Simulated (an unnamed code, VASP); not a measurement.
# MgSe: VASP beside the unnamed code

Aim: how closely do two programs agree when they are given the same cell, functional and k mesh? The cell is taken from a series of runs on this material, whose earlier steps may have relaxed or scaled it; both programs get it as it stands.

Calculated with the unnamed code; plane waves, with VASP 6.6.1 beside it; single point at PBE.

**1. Set-up**

Symmetry: Fm-3m, No. 225, cubic system. Conventional cell: a = 5.451 Å, b = 5.451 Å, c = 5.451 Å, α = 90.00°, β = 90.00°, γ = 90.00°. Se has 6 Mg at 2.73 Å nearest. Nearest to Mg lie 6 Se at 2.73 Å. Farther neighbours and most contacts between anions are not listed.

**2. The unnamed code: single point, PBE**

The unnamed code runs on its default PAW (the set named soft_2) files.

A single point gives forces, pressure and levels at one fixed geometry, so differences don't come from the geometry; what else differs is listed under the comparison.

Contents of input.yaml:

```yaml
crystal:
  lattice:
    - [0.0, 2.7255, 2.7255]
    - [2.7255, 0.0, 2.7255]
    - [2.7255, 2.7255, 0.0]
  atoms:
    - { symbol: Se, position: [0.5, 0.5, 0.5] }
    - { symbol: Mg, position: [0.0, 0.0, 0.0] }
kpoints:
  mp_grid: { grid: [8, 8, 8] }
  band_path:
    path:
      - [[0.0, 0.0, 0.0], [0.5, 0.0, 0.5], [0.625, 0.25, 0.625]]
      - [[0.375, 0.375, 0.75], [0.0, 0.0, 0.0], [0.5, 0.5, 0.5], [0.5, 0.25, 0.75], [0.5, 0.0, 0.5]]
    npoints: 11
scf:
  occupations: { method: fermi_dirac, width: 0.02 }
  n_extra_bands: 12
hamiltonian:
  xc: pbe
  pseudopotentials: { kind: paw }
output:
  forces: true
  stress: true
  dos:
    projected: true
    de: 0.05
    e_range: [-30, 12]
    nscf_kmesh: { grid: [12, 12, 12] }
  fatbands: true
```

Launch:

```
> dft run input.yaml --threads 8 --pin off --max-ram 20480MiB --backend cpu --events-out ev --progress --plain --runs-dir out
```

Numbers of over 12 decimals in the logs are rounded to 6 here.

The program printed:

```text
scf.n_extra_bands = 12 over 13 filled bands (N_el = 26.0): the run solves 25 bands
Engine: dft, aarch64-unknown-linux-gnu
Pseudopotentials: kind: paw
Pseudopotential: Se, paw, valence charge 16, recommended cutoff 420 eV (normal), Se.paw
Pseudopotential: Mg, paw, valence charge 10, recommended cutoff 420 eV (normal), Mg.paw
Functional definition: PBE
  parameter kappa = 0.804
  parameter beta = 0.066725
  exchange = pbe_x(kappa = kappa, mu = beta*pi^2/3)
  correlation = pbe_c(beta = beta)
Crystal: 2 atoms, lattice volume = 40.492 Å³
Basis set: ecut = 420 eV, 749 PW (Γ), exchange–correlation on 54×54×54 points (8 copies of the dense FFT grid, shifted against one another)
Bands: 25, of which v1, the nominal top of the filled ones, is band 13 counted from 1 (12 counted from 0)
Symmetry: 48 space group operations
Space group: Fm-3m (ITA 225), of the structure as read, at distance tolerance 3.4e-5 Å
k-points: 29 of 512
Non-local potential: Se, projectors of the file, l = 0: 2, l = 1: 2, l = 2: 3, l = 3: 1
Non-local potential: Mg, projectors of the file, l = 0: 3, l = 1: 2, l = 2: 1
PAW form: soft (Blöchl's): semilocal exchange-correlation on the pseudo side does not see the compensation charge
PAW one-centre angular grid: Se, 590 points (default); XC on 64 Gauss nodes
PAW one-centre angular grid: Mg, 110 points (default); XC on 64 Gauss nodes
Initial density: superposition of atomic densities (neutral atoms: chi_scale 0, normalization atom), corrected by the library's trained network
Initial wavefunctions: pseudopotential atomic-orbital guess
Functional: x = pbe(κ = 0.804, μ = 0.219515), c = pbe(β = 0.066725)
SCF iter   1: F=—  HF=-7395.355342 eV  |F-HF|=—  |Δ(HF+E_count)|=         —  Δρ=7.38e-4  dr2=2.62e-4  ethr=1.77e-3  ⟨swp⟩=6.1  Hψ=3434  notcnv=0  defer=43
preconditioner: auto → none  [insulator: Δε(μ)=1.806 eV  Ē_g=17.346 eV  σ=0.020 eV  W_gap=1.00  n_scr=14 (ndim 8)  ℏωp=16.5 eV  f_vac=0.000  D(μ)=0.00/eV (n_scr^D=0)  ε∞_Penn≈1.9]
SCF iter   2: F=—  HF=-7395.355375 eV  |F-HF|=—  |Δ(HF+E_count)|=   3.38e-5  Δρ=4.89e-4  dr2=1.45e-4  ethr=1.01e-6  ⟨swp⟩=2.7  Hψ=1361  notcnv=0  defer=110
SCF iter   3: F=—  HF=-7395.355433 eV  |F-HF|=—  |Δ(HF+E_count)|=   5.77e-5  Δρ=4.78e-4  dr2=1.39e-4  ethr=5.57e-7  ⟨swp⟩=2.0  Hψ=1077  notcnv=0  defer=110
SCF iter   4: F=—  HF=-7395.355365 eV  |F-HF|=—  |Δ(HF+E_count)|=   6.79e-5  Δρ=1.26e-4  dr2=7.71e-6  ethr=5.34e-7  ⟨swp⟩=2.6  Hψ=848  notcnv=0  defer=110
SCF iter   5: F=—  HF=-7395.355376 eV  |F-HF|=—  |Δ(HF+E_count)|=   1.06e-5  Δρ=2.20e-5  dr2=2.92e-7  ethr=2.97e-8  ⟨swp⟩=2.1  Hψ=717  notcnv=0  defer=110
SCF iter   6: F=-7395.355376 eV  HF=-7395.355376 eV  |F-HF|=8.64e-9  |Δ(HF+E_count)|=   1.64e-8  Δρ=4.44e-6  dr2=1.35e-8  ethr=3.85e-10  ⟨swp⟩=8.0  Hψ=3179  notcnv=0
SCF 1 converged in 6 iterations: F = -7395.355376 eV  dr2 = 1.35e-8
  greatest PAW one-centre occupation: 1.000 electrons in one spin orbital (limit 2), on the Mg atom at site 1 (counted from 0), in its partial waves of l = 0
NSCF: frozen V_eff on 68 k-points
NSCF: frozen V_eff on 72 k-points
SCF converged after 6 iterations
Free energy (F): -7395.355376 eV
Harris-Foulkes:  -7395.355376 eV  (|F-HF|=8.64e-9)
Internal energy: -7395.355376 eV  (E = F + TS)
E sigma→0 (E₀):  -7395.355376 eV
Fermi energy:    8.678724 eV
--- Per-component energies (eV) ---
  E_band       = -700.562758
  E_kinetic    = 197.082463
  E_local      = -3822.643314  (includes V_loc(G=0)·N_el)
  E_nonlocal   = -501.523196
  E_hartree    = 1686.460479
  E_xc         = -134.855946
  E_vxc        = -137.822866  (∫ρ·V_xc dr)
  E_paw        = -2203.417378  (= ΣΔE_a)
  E_vpaw       = 191.418556  (= ΣTr[D̂ρ^β])
  E_aug_tail   = -0.000606  (compensation charges beyond the density's cutoff)
  E_ewald      = -2616.457878
  E_smearing   = -0.000000  (= −TS)
  E_closure    = -0.000000  (closes the sum)
  Σ components = -7395.355376   (vs F -7395.355376, Δ=0.00e0)
--- Forces (eV/Å), atoms counted from 1 ---
  atom   1  Se    -0.00000000    -0.00000000    -0.00000000
  atom   2  Mg    -0.00000000     0.00000000     0.00000000
  max |Σ_I F_I| component: 1.71e-30 eV/Å
--- Stress (GPa, compression-positive) ---
        2.030349       0.000000      -0.000000
       -0.000000       2.030349       0.000000
        0.000000       0.000000       2.030349
  P = ⅓ Tr σ = 2.0303 GPa (20.303 kbar)
--- Band table (eV; the first three rows and the last of 29) ---
  k-point 0: bands = [... 9 lower, -5.1802, 7.7656, 7.7656, 7.7656, 10.3729, 15.1900, 15.1900, 15.1900, ... 8 higher]
  k-point 1: bands = [... 9 lower, -5.0468, 6.5499, 7.6646, 7.6646, 11.3365, 14.8750, 15.4164, 15.4164, ... 8 higher]
  k-point 2: bands = [... 9 lower, -4.6894, 4.7557, 7.4459, 7.4459, 11.8989, 14.8565, 14.8565, 15.5443, ... 8 higher]
  k-point 28: bands = [... 9 lower, -3.7031, 4.4548, 4.4548, 5.2191, 12.3213, 14.7673, 15.3430, 15.3430, ... 8 higher]
```

Run time: 1.2 s. Hardware: 8 threads of Arm Neoverse V1, shared host; peak memory 0.25 GiB.

**3. VASP: single point, PBE**

The same cell, functional, mesh and smearing now go to VASP, with its own data sets and cutoff.

Lines of VASP's logs that name or quote its potential files are left out.

Contents of INCAR:

```
SYSTEM = MgSe
PREC = Accurate
ENCUT = 400
EDIFF = 1E-06
NELM = 100
ISMEAR = -1
SIGMA = 0.02
LREAL = .FALSE.
ALGO = Normal
GGA = PE
NBANDS = 10
LORBIT = 11
LWAVE = .FALSE.
LCHARG = .FALSE.
KPAR = 4
ISIF = 2
```

Contents of POSCAR:

```
MgSe
1.0
    0.0000000000      2.7255000000      2.7255000000
    2.7255000000      0.0000000000      2.7255000000
    2.7255000000      2.7255000000      0.0000000000
Se Mg
1 1
Direct
    0.5000000000      0.5000000000      0.5000000000
    0.0000000000      0.0000000000      0.0000000000
```

Contents of KPOINTS:

```
Automatic mesh
0
Gamma
8 8 8
0 0 0
```

Potentials, in the order of the species: Se and Mg (PBE family, release 64).

Launch:

```
> mpirun -np 4 vasp_std
```

The program printed:

```text
[banner, memory and clock lines left out]
running    4 mpi-ranks, on    1 nodes
 distrk:  each k-point on    1 cores,    4 groups
 distr:  one band on    1 cores,    1 groups

 POSCAR found type information on POSCAR SeMg
 POSCAR found :  2 types and       2 ions
 LDA part: xc-table for (Slater+PW92), standard interpolation
 POSCAR, INCAR and KPOINTS ok, starting setup
 FFT: planning ... GRIDC
 FFT: planning ... GRID_SOFT
 FFT: planning ... GRID
 WAVECAR not read
 entering main loop
       N       E                     dE             d eps       ncg     rms          rms(c)
DAV:   1     0.177712402410E+02    0.17771E+02   -0.30064E+03   628   0.513E+02
DAV:   2    -0.675092188978E+01   -0.24522E+02   -0.23495E+02   728   0.887E+01
DAV:   3    -0.777722901925E+01   -0.10263E+01   -0.10254E+01   696   0.197E+01
DAV:   4    -0.778222369910E+01   -0.49947E-02   -0.49944E-02   678   0.164E+00
DAV:   5    -0.778225557098E+01   -0.31872E-04   -0.31872E-04   690   0.125E-01    0.299E+00
DAV:   6    -0.752593705667E+01    0.25632E+00   -0.46735E-01   608   0.276E+00    0.190E+00
DAV:   7    -0.748368321730E+01    0.42254E-01   -0.21201E-01   634   0.199E+00    0.947E-01
DAV:   8    -0.748330556081E+01    0.37766E-03   -0.96980E-03   636   0.564E-01    0.246E-01
DAV:   9    -0.748322300075E+01    0.82560E-04   -0.25160E-04   660   0.926E-02    0.123E-01
DAV:  10    -0.748323322471E+01   -0.10224E-04   -0.14976E-04   644   0.557E-02    0.253E-02
DAV:  11    -0.748322955656E+01    0.36682E-05   -0.21063E-05   624   0.199E-02    0.679E-03
DAV:  12    -0.748322979505E+01   -0.23850E-06   -0.78169E-07   402   0.537E-03
   1 F= -.74832298E+01 E0= -.74832298E+01  d E =-.444254E-11
```

Parts of OUTCAR (step 3):

```text
ion  position               nearest neighbor table
   1  0.500  0.500  0.500-   2 2.73   2 2.73   2 2.73   2 2.73   2 2.73   2 2.73
   2  0.000  0.000  0.000-   1 2.73   1 2.73   1 2.73   1 2.73   1 2.73   1 2.73

  LATTYP: Found a face centered cubic cell.
 ALAT       =     5.4510000000

 Subroutine GETGRP returns: Found 48 space group operations
 (whereof 48 operations were pure point group operations)

The static configuration has the point symmetry O_h .

 Found     29 irreducible k-points:

   k-points           NKPTS =     29   k-points in BZ     NKDIM =     29   number of bands    NBANDS=     10

   dimension x,y,z NGX =    28 NGY =   28 NGZ =   28
   dimension x,y,z NGXF=    56 NGYF=   56 NGZF=   56

   ENCUT  =  400.0 eV  29.40 Ry    5.42 a.u.   6.29  6.29  6.29*2*pi/ulx,y,z

   NELECT =       8.0000    total number of electrons

 k-points in reciprocal lattice and weights: Automatic mesh
   0.00000000  0.00000000  0.00000000       0.002
   0.12500000  0.00000000  0.00000000       0.016
   0.25000000  0.00000000  0.00000000       0.016
   0.37500000  0.00000000  0.00000000       0.016
   0.50000000  0.00000000  0.00000000       0.008
   0.12500000  0.12500000  0.00000000       0.012
   0.25000000  0.12500000  0.00000000       0.047
   0.37500000  0.12500000  0.00000000       0.047
   0.50000000  0.12500000  0.00000000       0.047
[...]
-0.37500000  0.50000000  0.12500000       0.023
  -0.25000000  0.50000000  0.25000000       0.012

 average (electrostatic) potential at core
       1 -53.7032       2 -38.0129

 E-fermi :   3.6482

 k-point     1 :       0.0000    0.0000    0.0000
  band No.  band energies     occupation
      1      -9.7157      2.00000
      2       3.2286      2.00000
      3       3.2286      2.00000
      4       3.2286      2.00000
      5       5.8261      0.00000
      6      10.6403      0.00000
      7      10.6403      0.00000
      8      10.6403      0.00000
      9      13.1990      0.00000
    ...

 k-point     2 :       0.1250    0.0000    0.0000
  band No.  band energies     occupation
      1      -9.5828      2.00000
      2       2.0097      2.00000
      3       3.1276      2.00000
      4       3.1276      2.00000
      5       6.7913      0.00000
      6      10.3284      0.00000
      7      10.8656      0.00000
      8      10.8656      0.00000
      9      12.1950      0.00000
    ...

 k-point     3 :       0.2500    0.0000    0.0000
  band No.  band energies     occupation
      1      -9.2265      2.00000
      2       0.2127      2.00000
      3       2.9089      2.00000
      4       2.9089      2.00000
      5       7.3528      0.00000
      6      10.2996      0.00000
      7      10.2997      0.00000
      8      10.9994      0.00000
      9      12.8104      0.00000
    ...

  Total        0.4774239      0.4774239      0.4774239     -0.0000000     -0.0000000     -0.0000000
  in kB       18.8906173     18.8906173     18.8906173     -0.0000000     -0.0000000     -0.0000000
  external PRESSURE =      18.8906173 kB  Pullay stress =       0.0000000 kB

  energy-cutoff  :      400.00
  volume of cell :       40.49
      direct lattice vectors                 reciprocal lattice vectors
     0.000000000  2.725500000  2.725500000    -0.183452578  0.183452578  0.183452578
     2.725500000  0.000000000  2.725500000     0.183452578 -0.183452578  0.183452578
     2.725500000  2.725500000  0.000000000     0.183452578  0.183452578 -0.183452578

 POSITION                                       TOTAL-FORCE (eV/Angst)
 -----------------------------------------------------------------------------------
      2.72550      2.72550      2.72550         0.000000      0.000000     -0.000000
      0.00000      0.00000      0.00000        -0.000000     -0.000000      0.000000
 -----------------------------------------------------------------------------------
    total drift:                                0.000000      0.000000      0.000000

  FREE ENERGIE OF THE ION-ELECTRON SYSTEM (eV)
  ---------------------------------------------------
  free  energy   TOTEN  =        -7.4832297951 eV

  energy  without entropy=       -7.4832297950  energy(sigma->0) =       -7.48322980

 total charge
# of ion       s       p       d       tot
------------------------------------------
    1        1.434   2.507   0.012   3.954
    2        0.142   0.122   0.034   0.298
--------------------------------------------------
tot          1.576   2.629   0.046   4.251

[... 3 further parts left out ...]
```

The run ends at a pressure of 1.89 GPa.

**4. Side by side**

Known differences besides the PAW data sets themselves: the data sets hold 26 valence electrons in the unnamed code (default PAW (the set named soft_2) files) and 8 in VASP; the cutoff is 420 eV in the unnamed code and 400 eV in VASP; VASP leaves aspherical gradient terms in its spheres out (LASPH is not set), the unnamed code keeps them. Total energies have different zeros and are not compared.

Both answers:

| quantity | unnamed code | VASP | difference |
| --- | --- | --- | --- |
| pressure (GPa) | 2.03 | 1.89 | +0.14 |
| gap on the k mesh (eV) | 1.825 | 1.802 | +0.022 |

**5. Outcome**

* difference in gap on the k mesh (single point, PBE): 0.022 eV

The difference in gap on the k mesh is 0.022 eV (single point, PBE), within the 0.08 eV picked in this series as the mark of a large difference. How closely two codes agree says nothing of how well the functional describes the real material.

[Lines on the potential files, build, host, timing and source positions are cut from VASP's logs without a mark.]

[Logs are printed without paths, hosts, clocks, repeated set-up lines and the standing remarks that a program may print on its own settings, such as how far it seeks lower states.]

[Hosts, paths, dates, database ids (printed as entryN), source tags and the programs' standing remarks are cut or masked in the printed files.]
